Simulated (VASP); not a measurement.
# A few sheets of TlF: relaxation and electronic structure, part 2 of 3

How does a few sheets of TlF behave as a surface?

VASP 6.6.1, plane waves and PAW; the level of theory is named at each step.

So far. Step 2 (Surface relaxation): The run ended after 12 ionic steps, 0.237 eV below its first step, once the forces on the free atoms met EDIFFG = -0.03.

## Step 3: Vacuum level and density of states

Level of this step: r2SCAN; plane waves and PAW (Tl, F) (VASP).

A static run writes the electrostatic potential without exchange and correlation (LVHAR), which is flat in the vacuum and gives the level to count from. The dipole correction cancels the field that unlike faces would set up across the vacuum.

INCAR reads:

```
SYSTEM = TlF
PREC = Normal
ENCUT = 400
EDIFF = 1E-06
NELM = 120
ISMEAR = 0
SIGMA = 0.05
LREAL = .FALSE.
ALGO = Normal
METAGGA = R2SCAN
LASPH = .TRUE.
NBANDS = 31
LORBIT = 11
LWAVE = .TRUE.
LCHARG = .TRUE.
IDIPOL = 3
LDIPOL = .TRUE.
DIPOL = 0.5 0.5 0.5
LVHAR = .TRUE.
LVACPOTAV = .TRUE.
LELF = .TRUE.
NEDOS = 1500
```

POSCAR reads:

```
TlF
1.0
    3.8040000000      0.0000000000      0.0000000000
    0.0000000000      3.8040000000      0.0000000000
    0.0000000000      0.0000000000     21.1200000000
Tl F
3 3
Direct
    0.5000000000      0.5000000000      0.6315980095
    0.0000000000      0.0000000000      0.5000000000
    0.5000000000      0.5000000000      0.3684019905
    0.0000000000      0.0000000000      0.6252754493
    0.5000000000      0.5000000000      0.5000000000
    0.0000000000      0.0000000000      0.3747245507
```

KPOINTS reads:

```
Automatic mesh
0
Gamma
6 6 1
0 0 0
```

KPOINTS_OPT reads:

```
Line mode
14
Line-mode
Reciprocal
  0.50000000   0.50000000   0.00000000 M
  0.00000000   0.00000000   0.00000000 GAMMA

  0.00000000   0.00000000   0.00000000 GAMMA
  0.00000000   0.50000000   0.00000000 X

  0.00000000   0.50000000   0.00000000 X
  0.50000000   0.50000000   0.00000000 M
```

PAW data sets: Tl and F (PBE family, release 64).

Command:

```console
$ mpirun -np 2 vasp_std
```

Log:

```text
[banner, memory and clock lines left out]
running    2 mpi-ranks, on    1 nodes
 distrk:  each k-point on    2 cores,    1 groups
 distr:  one band on    1 cores,    2 groups

 POSCAR found type information on POSCAR TlF
 POSCAR found :  2 types and       6 ions
 [... a notice as in an earlier step ...]

 LDA part: xc-table for (None), standard interpolation
|                                                                             |
|           W    W    AA    RRRRR   N    N  II  N    N   GGGG   !!!           |
|           W    W   A  A   R    R  NN   N  II  NN   N  G    G  !!!           |
|           W    W  A    A  R    R  N N  N  II  N N  N  G       !!!           |
|           W WW W  AAAAAA  RRRRR   N  N N  II  N  N N  G  GGG   !            |
|           WW  WW  A    A  R   R   N   NN  II  N   NN  G    G                |
|           W    W  A    A  R    R  N    N  II  N    N   GGGG   !!!           |
|                                                                             |
|     The number of bands has been changed from the values supplied in        |
|     The orbitals not found in the WAVECAR file will be initialized with     |
|     random numbers, which is usually adequate. For correlated               |
|     calculations, however, you should redo the groundstate calculation.     |
|     I found NBANDS = 31. Now, NBANDS = 32.                                  |
|                                                                             |

 POSCAR, INCAR and KPOINTS ok, starting setup
 FFT: planning ... GRIDC
 FFT: planning ... GRID_SOFT
 FFT: planning ... GRID
 WAVECAR not read
 entering main loop
       N       E                     dE             d eps       ncg     rms          rms(c)
DAV:   1     0.157902327511E+03    0.15790E+03   -0.84731E+03   664   0.579E+02
DAV:   2    -0.129993632308E+03   -0.28790E+03   -0.26027E+03  1040   0.164E+02
DAV:   3    -0.189365996836E+03   -0.59372E+02   -0.58557E+02   816   0.966E+01
DAV:   4    -0.190855403690E+03   -0.14894E+01   -0.14888E+01   688   0.190E+01
DAV:   5    -0.190888214381E+03   -0.32811E-01   -0.32810E-01   800   0.261E+00    0.982E+00
DAV:   6    -0.179980312072E+03    0.10908E+02   -0.79001E+00   680   0.151E+01    0.262E+00
DAV:   7    -0.180116251618E+03   -0.13594E+00   -0.17634E+00   696   0.527E+00    0.276E+00
DAV:   8    -0.180331845710E+03   -0.21559E+00   -0.15986E+00   736   0.806E+00    0.363E+00
DAV:   9    -0.180062749964E+03    0.26910E+00   -0.90988E-01   680   0.590E+00    0.343E-01
DAV:  10    -0.180065893006E+03   -0.31430E-02   -0.72962E-02   680   0.108E+00    0.272E-01
DAV:  11    -0.180069244278E+03   -0.33513E-02   -0.18134E-02   696   0.854E-01    0.275E-01
DAV:  12    -0.180071198900E+03   -0.19546E-02   -0.93545E-03   680   0.567E-01    0.102E-01
DAV:  13    -0.180072790426E+03   -0.15915E-02   -0.13011E-03   672   0.182E-01    0.145E-01
DAV:  14    -0.180072981552E+03   -0.19113E-03   -0.29449E-03   656   0.310E-01    0.612E-02
DAV:  15    -0.180073249705E+03   -0.26815E-03   -0.68295E-04   680   0.146E-01    0.292E-02
DAV:  16    -0.180073484568E+03   -0.23486E-03   -0.92501E-05   704   0.522E-02    0.113E-02
DAV:  17    -0.180073638137E+03   -0.15357E-03   -0.43738E-05   688   0.385E-02    0.754E-03
DAV:  18    -0.180073765330E+03   -0.12719E-03   -0.19569E-05   728   0.302E-02    0.611E-03
DAV:  19    -0.180073801753E+03   -0.36423E-04   -0.89180E-06   672   0.215E-02    0.352E-03
DAV:  20    -0.180073851104E+03   -0.49351E-04   -0.56334E-06   712   0.179E-02    0.116E-03
DAV:  21    -0.180073875205E+03   -0.24101E-04   -0.15118E-06   624   0.937E-03    0.779E-04
DAV:  22    -0.180073872565E+03    0.26405E-05   -0.26815E-07   616   0.387E-03    0.410E-04
DAV:  23    -0.180073866379E+03    0.61854E-05   -0.35190E-07   560   0.469E-03    0.129E-04
DAV:  24    -0.180073864075E+03    0.23039E-05   -0.11012E-07   552   0.266E-03    0.797E-05
DAV:  25    -0.180073862720E+03    0.13552E-05   -0.40886E-08   528   0.163E-03    0.406E-05
DAV:  26    -0.180073862690E+03    0.30069E-07   -0.28905E-08   544   0.125E-03
|                                                                             |
|           W    W    AA    RRRRR   N    N  II  N    N   GGGG   !!!           |
|           W    W   A  A   R    R  NN   N  II  NN   N  G    G  !!!           |
|           W    W  A    A  R    R  N N  N  II  N N  N  G       !!!           |
|           W WW W  AAAAAA  RRRRR   N  N N  II  N  N N  G  GGG   !            |
|           WW  WW  A    A  R   R   N   NN  II  N   NN  G    G                |
|           W    W  A    A  R    R  N    N  II  N    N   GGGG   !!!           |
|                                                                             |
|     Did not find any points to average over, which means that no vacuum     |
|     field-free region was found. Please increase the size of  your cell     |
|     in the dimension of the dipole correction to obtain accurate            |
|     workfunction values.                                                    |
|                                                                             |

   1 F= -.18007386E+03 E0= -.18007386E+03  d E =-.244487E-12
 Start KPOINTS_OPT (optional k-point list driver)
k-point batch [1-10\42]
       N       E                     dE             ncg
DAV:   1     0.292182710714E+03   -0.63292E+04      640
DAV:   2    -0.228762490437E+04   -0.25798E+04     1040
DAV:   3    -0.285135711633E+04   -0.56373E+03      784
DAV:   4    -0.286767423143E+04   -0.16317E+02      744
DAV:   5    -0.286805587193E+04   -0.38164E+00      776
DAV:   6    -0.286806829828E+04   -0.12426E-01      752
DAV:   7    -0.286806875408E+04   -0.45580E-03      784
DAV:   8    -0.286806877199E+04   -0.17915E-04      720
DAV:   9    -0.286806877270E+04   -0.70329E-06      608
[...]
k-point batch [41-42\42]
       N       E                     dE             ncg
DAV:   1     0.695792887052E+04   -0.18052E+04      128
DAV:   2     0.638968613567E+04   -0.56824E+03      216
DAV:   3     0.627504449026E+04   -0.11464E+03      184
DAV:   4     0.627124416651E+04   -0.38003E+01      144
DAV:   5     0.627113983461E+04   -0.10433E+00      168
DAV:   6     0.627113635568E+04   -0.34789E-02      144
DAV:   7     0.627113623036E+04   -0.12532E-03      168
DAV:   8     0.627113622554E+04   -0.48166E-05      152
DAV:   9     0.627113622535E+04   -0.19073E-06      128
 writing wavefunctions
```

It took 6.8 min on 2 MPI ranks of AMD EPYC 7R43, shared host; peak memory 0.33 GiB; 14 min of CPU time.

OUTCAR, selected parts (step 3):

```text
The static configuration has the point symmetry D_4h.

 Found     10 irreducible k-points:

   k-points           NKPTS =     10   k-points in BZ     NKDIM =     10   number of bands    NBANDS=     32

   NELECT =      30.0000    total number of electrons

 dipolmoment           0.000000      0.000000     -0.000000 electrons x Angstroem

 E-fermi :  -2.4133

 k-point     1 :       0.0000    0.0000    0.0000
  band No.  band energies     occupation
    ...
     11      -5.5603      2.00000
     12      -5.5304      2.00000
     13      -5.5304      2.00000
     14      -5.0035      2.00000
     15      -4.0789      2.00000
     16       1.0314      0.00000
     17       1.1633      0.00000
     18       2.7552      0.00000
     19       3.0443      0.00000
     20       4.4196      0.00000
    ...

 k-point     2 :       0.1667    0.0000    0.0000
  band No.  band energies     occupation
    ...
     11      -5.4432      2.00000
     12      -5.4369      2.00000
     13      -4.9490      2.00000
     14      -4.5774      2.00000
     15      -3.7594      2.00000
     16       1.2028      0.00000
     17       1.2377      0.00000
     18       2.9962      0.00000
     19       3.0519      0.00000
     20       3.9868      0.00000
    ...

  Total       -3.0775539     -3.0775539     -3.5874690      0.0000000      0.0000000      0.0000000
  in kB      -16.1339729    -16.1339729    -18.8071855      0.0000000      0.0000000      0.0000000
  external PRESSURE =     -17.0250438 kB  Pullay stress =       0.0000000 kB

 POSITION                                       TOTAL-FORCE (eV/Angst)
 -----------------------------------------------------------------------------------
      1.90200      1.90200     13.33935         0.000000      0.000000     -0.001591
      0.00000      0.00000     10.56000         0.000000      0.000000      0.000000
      1.90200      1.90200      7.78065         0.000000      0.000000      0.001591
      0.00000      0.00000     13.20582        -0.000000      0.000000      0.001135
      1.90200      1.90200     10.56000         0.000000      0.000000      0.000000
      0.00000      0.00000      7.91418         0.000000      0.000000     -0.001135
 -----------------------------------------------------------------------------------
    total drift:                               -0.000000      0.000000      0.000000

  FREE ENERGIE OF THE ION-ELECTRON SYSTEM (eV)
  ---------------------------------------------------
  free  energy   TOTEN  =      -180.0738626901 eV

  energy  without entropy=     -180.0738626901  energy(sigma->0) =     -180.07386269

 vacuum level on the upper side and lower side of the slab         2.523         2.523

 total charge
# of ion       s       p       d       tot
------------------------------------------
    1        1.734   0.191   0.060   1.985
    2        1.740   0.226   0.077   2.043
    3        1.734   0.191   0.060   1.985
    4        1.782   4.349   0.000   6.131
    5        1.782   4.348   0.000   6.130
    6        1.782   4.349   0.000   6.131
--------------------------------------------------
tot         10.554  13.653   0.197  24.404

[... 6 parts as in an earlier step ...]

[... 6 further parts left out ...]
```

Numbers from this step:

| Item | Value |
| --- | --- |
| electronic cycles | 26 |
| free energy (TOTEN) | -180.0739 eV |
| Fermi energy | -2.413 eV |
| least gap on mesh and path | 2.739 eV |
| least direct gap on mesh and path | 2.739 eV |
| vacuum levels | 2.523, 2.523 eV |
| ionisation potentials of the upper and lower face | 5.174, 5.174 eV |
| electron affinities of the upper and lower face | 2.435, 2.435 eV |

Electronic bands along the path, in eV, zero at the valence-band top; v1 is the highest filled band, c1 the lowest empty one:

| point | v4 | v3 | v2 | v1 | c1 | c2 | c3 | c4 |
| --- | --- | --- | --- | --- | --- | --- | --- | --- |
| M | -2.85 | -2.48 | -1.73 | -0.93 | 4.82 | 4.82 | 5.50 | 5.50 |
| 0.46 of the way | -2.64 | -1.19 | -0.92 | -0.43 | 4.03 | 4.58 | 5.00 | 5.57 |
| Γ | -2.88 | -2.88 | -2.35 | -1.43 | 3.68 | 3.81 | 5.41 | 5.70 |
| 0.46 of the way | -2.71 | -1.91 | -1.58 | -0.84 | 3.85 | 3.99 | 5.30 | 5.76 |
| X | -2.48 | -0.38 | -0.24 | 0.00 | 2.74 | 2.89 | 3.86 | 4.89 |
| 0.54 of the way | -2.74 | -1.22 | -0.95 | -0.49 | 3.87 | 4.17 | 4.65 | 5.51 |
| M | -2.85 | -2.48 | -1.73 | -0.93 | 4.82 | 4.82 | 5.50 | 5.50 |

Of the projections kept (Tl, F), the largest for each band there; the rest of the weight can lie on other orbitals:

| point | v4 | v3 | v2 | v1 | c1 | c2 | c3 | c4 |
| --- | --- | --- | --- | --- | --- | --- | --- | --- |
| M | F 0.95 | Tl 1.00 | Tl 0.71 | Tl 0.60 | Tl 0.66 | Tl 0.66 | Tl 0.74 | Tl 0.74 |
| Γ | F 0.96 | F 0.96 | F 0.78 | F 0.57 | Tl 0.68 | Tl 0.91 | Tl 0.95 | Tl 0.83 |
| X | F 0.96 | F 0.58 | F 0.55 | F 0.54 | Tl 0.95 | Tl 0.93 | Tl 0.94 | Tl 0.88 |
| M | F 0.95 | Tl 1.00 | Tl 0.71 | Tl 0.60 | Tl 0.66 | Tl 0.66 | Tl 0.74 | Tl 0.74 |

The density of states has structure finer than the step of the table below, so its rows give means over 1 eV, whole bins alone (the curve runs from -12.0 to 10.7 eV). Peaks (eV: height): total -3.3: 15.3, -3.2: 14.3, -2.8: 23.1, 8.4: 14.9; Tl s -5.2: 5.50, -5.0: 3.37, -4.7: 3.26, -0.3: 3.51; Tl p 7.0: 5.44, 7.4: 5.07, 8.0: 7.20, 8.4: 8.90; Tl d 8.0: 1.09, 9.0: 0.812, 9.5: 1.75, 10.1: 2.68; F p -3.3: 10.00, -3.2: 9.91, -2.8: 16.9, -2.6: 8.57.

Density of states against energy, zero at the valence-band top; means over each step; values in states/eV/cell:

| energy (eV) | total | Tl s | Tl p | Tl d | F p |
| --- | --- | --- | --- | --- | --- |
| -7 | 0 | 0 | 0 | 0 | 0 |
| -6 | 0.0333 | 0.0156 | 6.8e-5 | 2.1e-4 | 0.0100 |
| -5 | 4.88 | 2.31 | 0.0603 | 0.0215 | 1.39 |
| -4 | 1.70 | 0.468 | 0.0692 | 0.00648 | 0.756 |
| -3 | 11.3 | 0.122 | 0.365 | 0.118 | 7.98 |
| -2 | 1.33 | 0.355 | 0.0272 | 0.0113 | 0.703 |
| -1 | 3.41 | 1.33 | 0.0585 | 0.0273 | 1.56 |
| 0 | 1.41 | 0.608 | 0.0177 | 0.00538 | 0.639 |
| 1 | 0 | 0 | 0 | 0 | 0 |
| 2 | 0 | 0 | 0 | 0 | 0 |
| 3 | 0.838 | 0.00863 | 0.463 | 0.00703 | 0.0343 |
| 4 | 2.97 | 0.0708 | 1.54 | 0.0430 | 0.217 |
| 5 | 3.21 | 0.0762 | 1.72 | 0.0830 | 0.327 |
| 6 | 3.12 | 0.0816 | 1.44 | 0.0871 | 0.195 |
| 7 | 5.72 | 0.0554 | 2.79 | 0.351 | 0.288 |
| 8 | 5.64 | 0.0200 | 3.11 | 0.355 | 0.213 |
| 9 | 4.26 | 0.00589 | 1.88 | 0.457 | 0.0648 |
| 10 | 4.64 | 0.0174 | 0.921 | 0.831 | 0.0404 |

Zero at the Fermi level. The planar average of the electrostatic potential by height:

| height (Å) | planar average of the electrostatic potential (eV) |
| --- | --- |
| 0 | 4.95 |
| 1 | 4.95 |
| 2 | 4.95 |
| 3 | 4.95 |
| 4 | 4.94 |
| 5 | 4.94 |
| 6 | 4.75 |
| 7 | 0.467 |
| 8 | -7.42 |
| 9 | 3.22 |
| 10 | -2.36 |
| 11 | -4.09 |
| 12 | 3.57 |
| 13 | -6.51 |
| 14 | -0.661 |
| 15 | 4.68 |
| 16 | 4.93 |
| 17 | 4.94 |
| 18 | 4.95 |
| 19 | 4.95 |
| 20 | 4.95 |
| 21 | 4.95 |

Density of states in the PAW spheres, an atom over height of the layer and energy from the Fermi level.

Ten even steps from '_' (0.00 states/eV) to '@' (3.86 states/eV), each cell a mean:
```
__________
__________
____..____
__......__
..::..::..
....__....
__________
__________
__--..--__
__@@--@@__
__======__
__________
__________
..______..
..__..__..
::..::..::
__________
__________
__________
__________
__________
__________
```
Columns: height of the layer (Å) from 7.8 to 13.3 (not evenly spaced); rows upwards: energy from the Fermi level (eV) from -7.9 to 0.5.

ELF in the ca plane at fractional y = 0.000, with atoms of Tl and F within 0.2 Å of it. It is the smooth field of the valence electrons, not physical close to the nuclei.

Ten even steps from '0' (0.00) to '9' (1.00), each cell a mean:
```
00000000000000000325777761599999614777863300
00000000000000000013677740499999513677631001
00000000000000000000233310279998301233200000
00000000000000000000000000023332100000000000
00000000000000000000000000000000000000000000
00000000000000000000000000000100000000000000
00000000000000000000011100157775200111000000
00000000000000010001456520389999401466420000
00000000000000000014788751599999614788752000
00000000000000000435876761599999615766864400
```
Columns run along c (16.0 Å, from fractional 0.00 to 0.76 of the cell), rows up along a (3.8 Å). Atoms in or near the plane, at fractional coordinates: Tl at (0.50, 0.00), F at (0.63, 0.00), F at (0.37, 0.00).

Electrostatic potential energy in the ca plane at fractional y = 0.000, with atoms of Tl and F within 0.2 Å of it. With pseudopotentials it is smooth inside the atoms' cores, unlike the true potential.

Values in eV, 6 rows by 16 columns, each cell a mean:
```
  3   3   3   3   3   3   4  -9 -12  -7 -30 -19  -2 -20   3   3
  3   3   3   3   3   3   3   3   3   0 -13  -5   2   3   3   3
  3   3   3   3   3   3   2   2   2   2   1   1   2   2   2   2
  3   3   3   3   3   3   2   2   2   1  -1   1   2   2   2   3
  3   3   3   3   3   3   3   2   1  -2 -19 -10   2   0   3   3
  3   3   3   3   3   3   4 -14 -18  -8 -32 -21  -5 -28   3   3
```
Columns run along c (16.0 Å, from fractional 0.00 to 0.76 of the cell; values clipped at the 3rd and 97th percentile), rows up along a (3.8 Å). Atoms in or near the plane, at fractional coordinates: Tl at (0.50, 0.00), F at (0.63, 0.00), F at (0.37, 0.00).

Valence density in the ca plane at fractional y = 0.000, with atoms of Tl and F within 0.2 Å of it. It is the smooth field of the valence electrons, not physical close to the nuclei.

Values in units of 1e0 e/Å³, 6 rows by 16 columns, each cell a mean:
```
0.0 0.0 0.0 0.0 0.0 0.0 0.0 2.2 2.8 0.1 0.1 0.1 0.7 4.2 0.2 0.0
0.0 0.0 0.0 0.0 0.0 0.0 0.0 0.2 0.2 0.1 0.1 0.1 0.1 0.2 0.0 0.0
0.0 0.0 0.0 0.0 0.0 0.0 0.0 0.0 0.0 0.0 0.0 0.0 0.0 0.0 0.0 0.0
0.0 0.0 0.0 0.0 0.0 0.0 0.0 0.0 0.0 0.0 0.1 0.0 0.0 0.1 0.0 0.0
0.0 0.0 0.0 0.0 0.0 0.0 0.0 0.4 0.4 0.1 0.1 0.1 0.2 0.6 0.1 0.0
0.0 0.0 0.0 0.0 0.0 0.0 0.0 3.4 4.3 0.2 0.1 0.1 1.0 6.6 0.2 0.0
```
Columns run along c (16.0 Å, from fractional 0.00 to 0.76 of the cell), rows up along a (3.8 Å). Atoms in or near the plane, at fractional coordinates: Tl at (0.50, 0.00), F at (0.63, 0.00), F at (0.37, 0.00).

The map of layer states is cut here 0.5 eV above the Fermi level, so it leaves out the states above that.

The vacuum level lies 5.17 eV above the highest filled level at the upper face; both faces agree, as the slab has next to no dipole.

The program found no field-free point at its default tolerance, but its printed level agrees with the flat part of the planar average.

(Continued in part 3 of 3.)

[Lines on the potential files, build, host, timing and source positions are cut from VASP's logs without a mark.]

[Logs are printed without paths, hosts, clocks, repeated set-up lines and the standing remarks that a program may print on its own settings, such as how far it seeks lower states.]

[Hosts, paths, dates, database ids (printed as entryN), source tags and the programs' standing remarks are cut or masked in the printed files.]

[Runs that stopped without an error message from VASP are left out.]

[In band tables of VASP the shares of atoms and orbitals are scaled to a sum of 1 inside the atoms' spheres.]
